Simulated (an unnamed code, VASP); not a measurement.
## Two plane-wave programs on CsGeI3

The input INCAR:

```
SYSTEM = CsGeI3
ALGO = Fast
EDIFF = 1E-6
ENCUT = 520
GGA = CA
ISIF = 2
ISMEAR = 0
LASPH = .True.
LCHARG = .False.
LREAL = .False.
LWAVE = .False.
NBANDS = 30
NELM = 100
PREC = Accurate
SIGMA = 0.05
```

KPOINTS

```
k-points
0
Gamma
  6 6 6
  0 0 0
```

The input POSCAR:

```
CsGeI3
1.0
    4.1790992358      2.4128040687      3.5366000000
   -4.1790992358      2.4128040687      3.5366000000
    0.0000000000     -4.8256081375      3.5366000000
Cs Ge I
1 1 3
Direct
    0.0100000000      0.0100000000      0.0100000000
    0.5394300000      0.5394300000      0.5394300000
    0.5069300000      0.9987400000      0.5069300000
    0.5069300000      0.5069300000      0.9987400000
    0.9987400000      0.5069300000      0.5069300000
```

Input for the unnamed code:

```yaml
crystal:
  lattice:
    - [4.1790992358, 2.4128040687, 3.5366]
    - [-4.1790992358, 2.4128040687, 3.5366]
    - [0.0, -4.8256081375, 3.5366]
  atoms:
    - { symbol: Cs, position: [0.01, 0.01, 0.01] }
    - { symbol: Ge, position: [0.53943, 0.53943, 0.53943] }
    - { symbol: I, position: [0.50693, 0.99874, 0.50693] }
    - { symbol: I, position: [0.50693, 0.50693, 0.99874] }
    - { symbol: I, position: [0.99874, 0.50693, 0.50693] }
basis:
  ecutwfc: 420
kpoints:
  mp_grid: { grid: [6, 6, 6] }
hamiltonian:
  xc: lda
scf:
  occupations: { method: gaussian, width: 0.05 }
output:
  forces: true
  stress: true
  eigenvalues: true
```

Alike in both runs: task single point; functional LDA; k mesh 6 × 6 × 6; occupations gaussian, width 0.05 eV; no spin polarisation.

|  | VASP | unnamed code |
| --- | --- | --- |
| version | VASP 6.6.1 | unnamed code |
| potentials or method | VASP PAW LDA potentials, release 64 (Cs_sv, Ge_d, I) | scalar-relativistic, plane waves, PAW |
| plane-wave cutoff (eV) | 520 | 420 |
| valence electrons in the cell | 44 | 74 |

```tsv
	VASP	unnamed code	unnamed code less VASP
gap on the k mesh at the Fermi level (eV)	0.77	0.79	+0.023
least direct gap on the mesh (eV)	0.77	0.79	+0.023
pressure (GPa)	-1.4	-1.4	+0.04
rms of the force components (eV/Å)	0.033	0.027	-0.0063
```

Atom by atom the forces differ by 0.007 eV/Å (rms over components). The two sets of potentials don't hold the same shells in valence.

Caveats: spin-orbit coupling is left out, which moves the levels of the heavy elements. As with any semilocal functional, this LDA gap is likely too small. A k mesh can miss the band edges.
